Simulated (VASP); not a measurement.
# A VASP study of BaCuSe2 (PBE + D3): structure first, properties next, part 3 of 5

Wanted: the relaxed cell of BaCuSe2 and its properties. The cell is invented: it takes the structure of a Materials Project entry for BaCuS2 (space group 119 there), with some of its atoms replaced by other elements, volume scaled by an estimate. It may not be a known or stable phase.

VASP 6.6.1; PBE with D3, no spin polarisation; plane waves and PAW (Ba_sv, Se, Cu); invented cell.

Still holding for the runs below: This run has no spin polarisation, although Cu can carry a moment. Its electron count is odd, so without a moment it is a metal by construction.

So far. Step 3 (Relaxing cell and atoms (PBE + D3)): It ends with a largest force of 0.001 eV/Å and a pressure of 0.06 GPa. Step 4 (Density, ELF and potential (PBE + D3)): In this run the pressure is 0.03 GPa, small enough to go on; single stress components reach 0.03 GPa.

The structure was built from a prototype and need not be the compound's stable phase.

## (5) Band structure (PBE + D3)

The mesh alone shows little of the dispersion and can miss band extrema, so KPOINTS_OPT adds a path through the symmetry points after the self-consistent cycle.

File INCAR:

```
SYSTEM = BaCuSe2
PREC = Accurate
ENCUT = 400
EDIFF = 1E-06
NELM = 100
ISMEAR = -1
SIGMA = 0.05
LREAL = .FALSE.
ALGO = Normal
GGA = PE
IVDW = 11
NBANDS = 30
LORBIT = 11
LWAVE = .FALSE.
LCHARG = .FALSE.
KPAR = 2
```

File POSCAR:

```
BaCuSe2
1.0
   -2.0923426358      2.0923426358      5.6896393880
    2.0923426358     -2.0923426358      5.6896393880
    2.0923426358      2.0923426358     -5.6896393880
Ba Se Cu
1 2 1
Direct
    0.0000000000      0.0000000000      0.0000000000
    0.6426053901      0.6426053901      0.0000000000
    0.3573946099      0.3573946099      0.0000000000
    0.7500000000      0.2500000000      0.5000000000
```

File KPOINTS:

```
Automatic mesh
0
Gamma
8 8 8
0 0 0
```

File KPOINTS_OPT:

```
Line mode
16
Line-mode
Reciprocal
  0.00000000   0.00000000   0.00000000 GAMMA
  0.00000000   0.00000000   0.50000000 X

  0.00000000   0.00000000   0.50000000 X
 -0.06761859   0.06761859   0.50000000 Y

 -0.06761859   0.06761859   0.50000000 Y
 -0.28380930   0.28380930   0.28380930 S

 -0.28380930   0.28380930   0.28380930 S
  0.00000000   0.00000000   0.00000000 GAMMA

  0.00000000   0.00000000   0.00000000 GAMMA
  0.50000000   0.50000000  -0.50000000 Z

  0.50000000   0.50000000  -0.50000000 Z
  0.28380930   0.71619070  -0.28380930 S1

  0.28380930   0.71619070  -0.28380930 S1
  0.00000000   0.50000000   0.00000000 N

  0.00000000   0.50000000   0.00000000 N
  0.25000000   0.25000000   0.25000000 P

  0.25000000   0.25000000   0.25000000 P
  0.50000000   0.50000000  -0.06761859 Y1

  0.50000000   0.50000000  -0.06761859 Y1
  0.50000000   0.50000000  -0.50000000 Z

  0.00000000   0.00000000   0.50000000 X
  0.25000000   0.25000000   0.25000000 P
```

PAW data sets: Ba_sv, Se and Cu (PBE family, release 64).

Command:

```sh
$ mpirun -np 2 vasp_std
```

The log of the run:

```text
[... set-up lines as in an earlier step ...]
 entering main loop
       N       E                     dE             d eps       ncg     rms          rms(c)
DAV:   1     0.218833877610E+03    0.21883E+03   -0.11130E+04  3554   0.888E+02
DAV:   2     0.158655262447E+01   -0.21725E+03   -0.19555E+03  3838   0.230E+02
DAV:   3    -0.182125164180E+02   -0.19799E+02   -0.18954E+02  4674   0.774E+01
DAV:   4    -0.188816087950E+02   -0.66909E+00   -0.66580E+00  4834   0.129E+01
DAV:   5    -0.188993217246E+02   -0.17713E-01   -0.17705E-01  4706   0.201E+00    0.149E+01
DAV:   6    -0.223213820979E+02   -0.34221E+01   -0.46724E+01  4062   0.139E+02    0.136E+01
DAV:   7    -0.169621296628E+02    0.53593E+01   -0.12632E+01  4380   0.631E+01    0.495E+00
DAV:   8    -0.166608338641E+02    0.30130E+00   -0.29169E+00  4874   0.412E+01    0.304E+00
DAV:   9    -0.166320794521E+02    0.28754E-01   -0.91538E-01  5088   0.227E+01    0.125E+00
DAV:  10    -0.166104070698E+02    0.21672E-01   -0.86535E-02  5366   0.666E+00    0.258E-01
DAV:  11    -0.166112877307E+02   -0.88066E-03   -0.12302E-02  5300   0.653E-01    0.173E-01
DAV:  12    -0.166113719450E+02   -0.84214E-04   -0.22237E-03  4974   0.139E+00    0.108E-01
DAV:  13    -0.166111734739E+02    0.19847E-03   -0.64782E-04  5486   0.666E-01    0.393E-02
DAV:  14    -0.166111756180E+02   -0.21441E-05   -0.75761E-05  5498   0.908E-02    0.247E-02
DAV:  15    -0.166111779001E+02   -0.22821E-05   -0.63589E-06  4730   0.372E-02    0.197E-02
DAV:  16    -0.166111754984E+02    0.24017E-05   -0.74986E-06  4970   0.643E-02    0.361E-03
DAV:  17    -0.166111754028E+02    0.95619E-07   -0.72638E-07  2304   0.431E-03
   1 F= -.17595298E+02 E0= -.17583849E+02  d E =-.228966E-01
 Start KPOINTS_OPT (optional k-point list driver)
k-point batch [1-59\176]
       N       E                     dE             ncg
DAV:   1     0.675139099709E+04   -0.36459E+05     3546
DAV:   2    -0.591171971841E+04   -0.12663E+05     3822
DAV:   3    -0.704587599441E+04   -0.11342E+04     4686
DAV:   4    -0.708215173522E+04   -0.36276E+02     4804
DAV:   5    -0.708309072429E+04   -0.93899E+00     4776
DAV:   6    -0.708311730160E+04   -0.26577E-01     4962
DAV:   7    -0.708311766826E+04   -0.36666E-03     4890
DAV:   8    -0.708311767184E+04   -0.35736E-05     3510
DAV:   9    -0.708311767217E+04   -0.33007E-06     2820
[...]
k-point batch [119-176\176]
       N       E                     dE             ncg
DAV:   1     0.722215443882E+04   -0.44060E+05     3488
DAV:   2    -0.512437234904E+04   -0.12347E+05     3706
DAV:   3    -0.622137650854E+04   -0.10970E+04     4640
DAV:   4    -0.625770952243E+04   -0.36333E+02     4682
DAV:   5    -0.625865710164E+04   -0.94758E+00     4736
DAV:   6    -0.625868772693E+04   -0.30625E-01     4868
DAV:   7    -0.625868805766E+04   -0.33073E-03     4880
DAV:   8    -0.625868806211E+04   -0.44539E-05     3486
DAV:   9    -0.625868806244E+04   -0.32386E-06     2758
```

The job ended after 5.3 min (2 MPI ranks of AMD EPYC 7R43, shared host; peak memory 0.73 GiB; 10 min of CPU time).

OUTCAR, selected parts (step 5):

```text
   k-points           NKPTS =     59   k-points in BZ     NKDIM =     59   number of bands    NBANDS=     30

   NELECT =      33.0000    total number of electrons

 E-fermi :   3.4295

 k-point     1 :       0.0000    0.0000    0.0000
  band No.  band energies     occupation
    ...
     12       1.1645      2.00000
     13       1.5445      2.00000
     14       1.5445      2.00000
     15       3.4053      1.23703
     16       3.4053      1.23702
     17       4.4327      0.00000
     18       4.6628      0.00000
     19       5.8031      0.00000
     20       8.1837      0.00000
     21       8.5304      0.00000
    ...

 Edisp (eV)   -0.98412

  Total       0.02547     0.02547     0.01616     0.00000     0.00000     0.00000
  in kB       0.40949     0.40949     0.25978     0.00000     0.00000     0.00000
  external pressure =        0.36 kB  Pullay stress =        0.00 kB

 POSITION                                       TOTAL-FORCE (eV/Angst)
 -----------------------------------------------------------------------------------
      0.00000      0.00000      0.00000         0.000000     -0.000000     -0.000000
      0.00000      0.00000      7.31239        -0.000000      0.000000      0.000762
      0.00000      0.00000      4.06689        -0.000000      0.000000     -0.000762
     -0.00000      2.09234      2.84482         0.000000     -0.000000      0.000000
 -----------------------------------------------------------------------------------
    total drift:                               -0.000002      0.000002      0.000000

  FREE ENERGIE OF THE ION-ELECTRON SYSTEM (eV)
  ---------------------------------------------------
  free  energy   TOTEN  =       -17.5952975399 eV

  energy  without entropy=      -17.5724009581  energy(sigma->0) =      -17.58384925

[... 8 parts as in an earlier step ...]

[... 8 further parts left out ...]
```

Spin-orbit coupling is off here; it can split and shift levels that hold much weight on Ba by tenths of an eV or more.

Numbers from this step:

| Item | Value |
| --- | --- |
| SCF cycles | 17 |
| bands | 30 |
| pressure | 0.03596 GPa |

The electronic bands at the labelled points (eV, zero at the Fermi level; # counts the bands kept in this run):

```
          point     #8     #9    #10    #11   #12   #13   #14   #15
              Γ  -1.89  -0.02  -0.02   1.00  1.23  2.37  4.75  5.10
0.53 of the way  -1.89  -1.15  -0.97   0.53  3.22  3.68  4.12  4.91
              X  -1.91  -1.38  -1.35  -0.92  3.35  5.00  6.01  6.29
0.47 of the way  -1.90  -1.38  -1.38  -0.91  3.38  5.00  5.96  6.24
              Y  -1.84  -1.45  -1.38  -0.90  3.49  4.98  5.83  6.07
0.47 of the way  -1.68  -1.41  -1.08  -0.42  3.14  4.25  4.48  5.12
              S  -1.25  -1.24  -0.23   0.14  2.30  2.61  4.00  4.69
0.47 of the way  -1.40  -1.18  -0.64   0.59  2.50  3.73  4.50  5.10
              Γ  -1.89  -0.02  -0.02   1.00  1.23  2.37  4.75  5.10
0.47 of the way  -1.82   0.03   0.03   0.16  1.16  3.20  3.71  5.11
              Z  -1.59  -1.03   0.09   0.09  1.26  2.22  4.83  4.98
0.47 of the way  -1.56  -0.81  -0.09   0.08  1.92  3.06  3.16  4.34
             S1  -1.25  -1.24  -0.23   0.14  2.30  2.61  4.00  4.69
0.47 of the way  -1.19  -1.18  -0.35   0.03  2.29  2.94  3.98  4.92
              N  -1.13  -1.06  -0.43  -0.14  2.26  3.33  3.94  5.13
0.53 of the way  -1.76  -1.43  -1.17  -0.41  3.82  4.26  4.59  5.18
              P  -1.79  -1.52  -1.31  -1.11  4.26  4.91  4.99  5.94
0.47 of the way  -1.84  -1.48  -1.35  -0.98  3.74  4.98  5.56  5.98
             Y1  -1.84  -1.45  -1.38  -0.90  3.49  4.98  5.83  6.07
0.53 of the way  -1.44  -1.03  -0.77  -0.06  2.82  2.84  3.89  4.68
              Z  -1.59  -1.03   0.09   0.09  1.26  2.22  4.83  4.98
      jump to X  -1.91  -1.38  -1.35  -0.92  3.35  5.00  6.01  6.29
0.47 of the way  -1.87  -1.44  -1.32  -1.00  3.64  4.99  5.71  5.97
              P  -1.79  -1.52  -1.31  -1.11  4.26  4.91  4.99  5.94
```

Of the projections kept (Ba, Se, Cu), the largest for each band there, as a share of the weight inside these atoms' spheres; weight between the spheres isn't counted:

```
point       #8       #9      #10      #11      #12      #13      #14      #15
    Γ  Se 0.59  Se 0.58  Se 0.58  Se 0.57  Ba 0.59  Cu 0.42  Cu 0.35  Ba 0.93
    X  Cu 0.62  Cu 0.75  Se 0.64  Se 0.88  Ba 0.61  Ba 0.40  Ba 0.69  Ba 0.65
    Y  Cu 0.64  Se 0.61  Cu 0.72  Se 0.80  Ba 0.62  Ba 0.42  Ba 0.75  Ba 0.76
    S  Cu 0.56  Cu 0.49  Se 0.61  Se 0.65  Ba 0.53  Ba 0.60  Ba 0.76  Ba 0.55
    Γ  Se 0.59  Se 0.58  Se 0.58  Se 0.57  Ba 0.59  Cu 0.42  Cu 0.35  Ba 0.93
    Z  Cu 0.61  Cu 0.67  Se 0.52  Se 0.52  Ba 0.67  Ba 0.52  Ba 0.55  Se 0.42
```

There is no gap at this level.

## (6) Total and projected DOS (PBE + D3)

A density of states needs more k-points than a total energy, and tetrahedra (ISMEAR = -5) or a smearing that fits the mesh; LORBIT projects the states on the PAW spheres. The mesh is finer than in the run before.

Edit INCAR of step 5 so:

```diff
@@ -5,3 +5,3 @@
 NELM = 100
-ISMEAR = -1
+ISMEAR = -5
 SIGMA = 0.05
@@ -16 +16,2 @@
 KPAR = 2
+NEDOS = 2001
```

POSCAR is that of step 5.

File KPOINTS:

```
Automatic mesh
0
Gamma
11 11 11
0 0 0
```

Command:

```sh
$ mpirun -np 2 vasp_std
```

The log of the run:

```text
[... set-up lines as in an earlier step ...]
 entering main loop
       N       E                     dE             d eps       ncg     rms          rms(c)
DAV:   1     0.219387680224E+03    0.21939E+03   -0.11242E+04  7568   0.893E+02
DAV:   2     0.162041212137E+01   -0.21777E+03   -0.19601E+03  8164   0.233E+02
DAV:   3    -0.181677135577E+02   -0.19788E+02   -0.18921E+02  9990   0.765E+01
DAV:   4    -0.188664539392E+02   -0.69874E+00   -0.69479E+00 10244   0.131E+01
DAV:   5    -0.188842873147E+02   -0.17833E-01   -0.17821E-01 10110   0.199E+00    0.149E+01
DAV:   6    -0.222951042167E+02   -0.34108E+01   -0.45240E+01  8690   0.138E+02    0.136E+01
DAV:   7    -0.169497144854E+02    0.53454E+01   -0.12614E+01  9352   0.630E+01    0.495E+00
DAV:   8    -0.166496443627E+02    0.30007E+00   -0.28297E+00 10272   0.413E+01    0.305E+00
DAV:   9    -0.166204850300E+02    0.29159E-01   -0.87705E-01 10898   0.228E+01    0.124E+00
DAV:  10    -0.165991220066E+02    0.21363E-01   -0.82842E-02 11436   0.663E+00    0.262E-01
DAV:  11    -0.165999566155E+02   -0.83461E-03   -0.12199E-02 11622   0.674E-01    0.172E-01
DAV:  12    -0.166000709103E+02   -0.11429E-03   -0.19652E-03 10776   0.136E+00    0.106E-01
DAV:  13    -0.165998680028E+02    0.20291E-03   -0.60151E-04 11700   0.647E-01    0.397E-02
DAV:  14    -0.165998653202E+02    0.26826E-05   -0.74325E-05 11764   0.947E-02    0.249E-02
DAV:  15    -0.165998689002E+02   -0.35800E-05   -0.70133E-06 10642   0.386E-02    0.195E-02
DAV:  16    -0.165998676411E+02    0.12591E-05   -0.76289E-06 10436   0.692E-02    0.357E-03
DAV:  17    -0.165998674462E+02    0.19492E-06   -0.85631E-07  4812   0.464E-03
   1 F= -.17583990E+02 E0= -.17583990E+02  d E =0.000000E+00
 -----------------------------------------------------------------------------
|                                                                             |
|           W    W    AA    RRRRR   N    N  II  N    N   GGGG   !!!           |
|           W    W   A  A   R    R  NN   N  II  NN   N  G    G  !!!           |
|           W    W  A    A  R    R  N N  N  II  N N  N  G       !!!           |
|           W WW W  AAAAAA  RRRRR   N  N N  II  N  N N  G  GGG   !            |
|           WW  WW  A    A  R   R   N   NN  II  N   NN  G    G                |
|           W    W  A    A  R    R  N    N  II  N    N   GGGG   !!!           |
|                                                                             |
|     Tetrahedron method does not include variations of the Fermi             |
|     occupations, so forces and stress will be inaccurate. We suggest        |
|     using a different smearing scheme ISMEAR = 1 or 2 for metals in         |
|     relaxations.                                                            |
|                                                                             |
 -----------------------------------------------------------------------------
```

Wall time 7.3 min (2 MPI ranks); peak memory 0.86 GiB; 15 min of CPU time.

OUTCAR, selected parts (step 6):

```text
   k-points           NKPTS =    126   k-points in BZ     NKDIM =    126   number of bands    NBANDS=     30

   NELECT =      33.0000    total number of electrons

 E-fermi :   3.4114

 k-point     1 :       0.0000    0.0000    0.0000
  band No.  band energies     occupation
    ...
     12       1.1681      2.00000
     13       1.5450      2.00000
     14       1.5450      2.00000
     15       3.4061      1.99784
     16       3.4061      1.99324
     17       4.4294      0.00000
     18       4.6628      0.00000
     19       5.8031      0.00000
     20       8.1846      0.00000
     21       8.5313      0.00000
    ...

 Edisp (eV)   -0.98412

  Total       0.02462     0.02462    -0.03526     0.00000    -0.00000     0.00000
  in kB       0.39590     0.39590    -0.56705     0.00000    -0.00000     0.00000
  external pressure =        0.07 kB  Pullay stress =        0.00 kB

 POSITION                                       TOTAL-FORCE (eV/Angst)
 -----------------------------------------------------------------------------------
      0.00000      0.00000      0.00000         0.000000      0.000000     -0.000000
      0.00000      0.00000      7.31239        -0.000000     -0.000000     -0.006606
      0.00000      0.00000      4.06689         0.000000      0.000000      0.006606
     -0.00000      2.09234      2.84482         0.000000      0.000000      0.000000
 -----------------------------------------------------------------------------------
    total drift:                               -0.000002      0.000002      0.000000

  FREE ENERGIE OF THE ION-ELECTRON SYSTEM (eV)
  ---------------------------------------------------
  free  energy   TOTEN  =       -17.5839895833 eV

  energy  without entropy=      -17.5839895833  energy(sigma->0) =      -17.58398958

[... 6 parts as in an earlier step ...]

[... 10 further parts left out ...]
```

With tetrahedra the forces and stress of a metal are not exact derivatives of the energy.

Numbers from this step:

| Item | Value |
| --- | --- |
| irreducible k-points | 126 |
| free energy (TOTEN) | -17.58 eV |
| Fermi energy | 3.411 eV |
| pressure | 0.007492 GPa |
| DOS at the Fermi level, one point of the energy grid | 2.807 states/eV/cell |

The density of states has structure finer than the step of the table below, so its rows give means over 0.5 eV, whole bins alone (the curve runs from -12.0 to 5.62 eV). Peaks (eV: height): total -11.88: 13.5, -3.67: 25.2, -3.52: 20.6, -2.72: 15.3; Cu d -3.67: 9.22, -3.52: 9.40, -2.72: 11.1, -2.46: 10.6; Se p -3.67: 6.73, -3.52: 5.03, -3.20: 1.94, -1.11: 1.54; Ba d -3.67: 0.358, 3.57: 0.945, 5.01: 1.63, 5.38: 2.34; Ba p -11.84: 3.13, -11.55: 2.76.

States under -12.0 eV and over 5.6 eV are left out. Density of states against energy, zero at the Fermi level; means over each step; values in states/eV/cell:

```
energy (eV)  total    Cu d     Se p     Ba d     Ba p     Se s
      -11.5   3.20  0.0259  0.00521  0.00291     1.22     1.44
      -11.0      0       0        0        0        0        0
      -10.5      0       0        0        0        0        0
      -10.0      0       0        0        0        0        0
       -9.5      0       0        0        0        0        0
       -9.0      0       0        0        0        0        0
       -8.5      0       0        0        0        0        0
       -8.0      0       0        0        0        0        0
       -7.5      0       0        0        0        0        0
       -7.0      0       0        0        0        0        0
       -6.5      0       0        0        0        0        0
       -6.0      0       0        0        0        0        0
       -5.5      0       0        0        0        0        0
       -5.0  0.708  0.0210    0.211   0.0132   0.0123  0.00344
       -4.5   2.58   0.179    0.785   0.0299   0.0400   0.0294
       -4.0   1.05   0.254    0.301  0.00933  0.00951  0.00735
       -3.5   8.71    3.53     2.23   0.0899   0.0834  0.00568
       -3.0   3.97    2.01    0.730   0.0281   0.0447   0.0169
       -2.5   8.69    6.54    0.671   0.0464   0.0317   0.0291
       -2.0   4.26    2.32    0.673   0.0545   0.0310   0.0346
       -1.5   4.40    1.65     1.09    0.105   0.0522   0.0195
       -1.0   4.02    1.24     1.20    0.111   0.0502   0.0265
       -0.5   3.08   0.728     1.11   0.0808   0.0197   0.0220
        0.0   2.57   0.570     1.01   0.0592   0.0109   0.0113
        0.5  0.799   0.161    0.349   0.0171  0.00254  0.00594
        1.0  0.146  0.0315   0.0638  0.00365   9.2e-4  0.00111
        1.5  0.239  0.0109   0.0114   0.0749   4.1e-4   8.1e-4
        2.0  0.384  0.0156   0.0230    0.120  0.00166  0.00285
        2.5   1.35  0.0428   0.0802    0.375   0.0106   0.0443
        3.0   1.79  0.0499    0.103    0.502   0.0112   0.0643
        3.5   2.68  0.0662    0.167    0.777   0.0181    0.107
        4.0   2.48  0.0602    0.150    0.806   0.0161   0.0633
        4.5   3.50  0.0701    0.199     1.05   0.0299   0.0754
        5.0   4.07  0.0730    0.283     1.41   0.0351   0.0825
```

The finer mesh and the other smearing move the Fermi level by -0.02 eV from the 8×8×8 run, a small shift, which tests the Fermi level alone. Of the states within 0.3 eV of the Fermi level, the largest shares in the PAW spheres are Se p 39 % and Cu d 22 %. The rest lies in smaller channels or between the spheres.

(Continued in part 4 of 5.)

[Lines on the potential files, build, host, timing and source positions are cut from VASP's logs without a mark.]

[Logs are printed without paths, hosts, clocks, repeated set-up lines and the standing remarks that a program may print on its own settings, such as how far it seeks lower states.]

[Hosts, paths, dates, database ids (printed as entryN), source tags and the programs' standing remarks are cut or masked in the printed files.]

[A measured line is paired with the nearest computed mode of its activity, which favours agreement.]

[In band tables of VASP the shares of atoms and orbitals are scaled to a sum of 1 inside the atoms' spheres.]
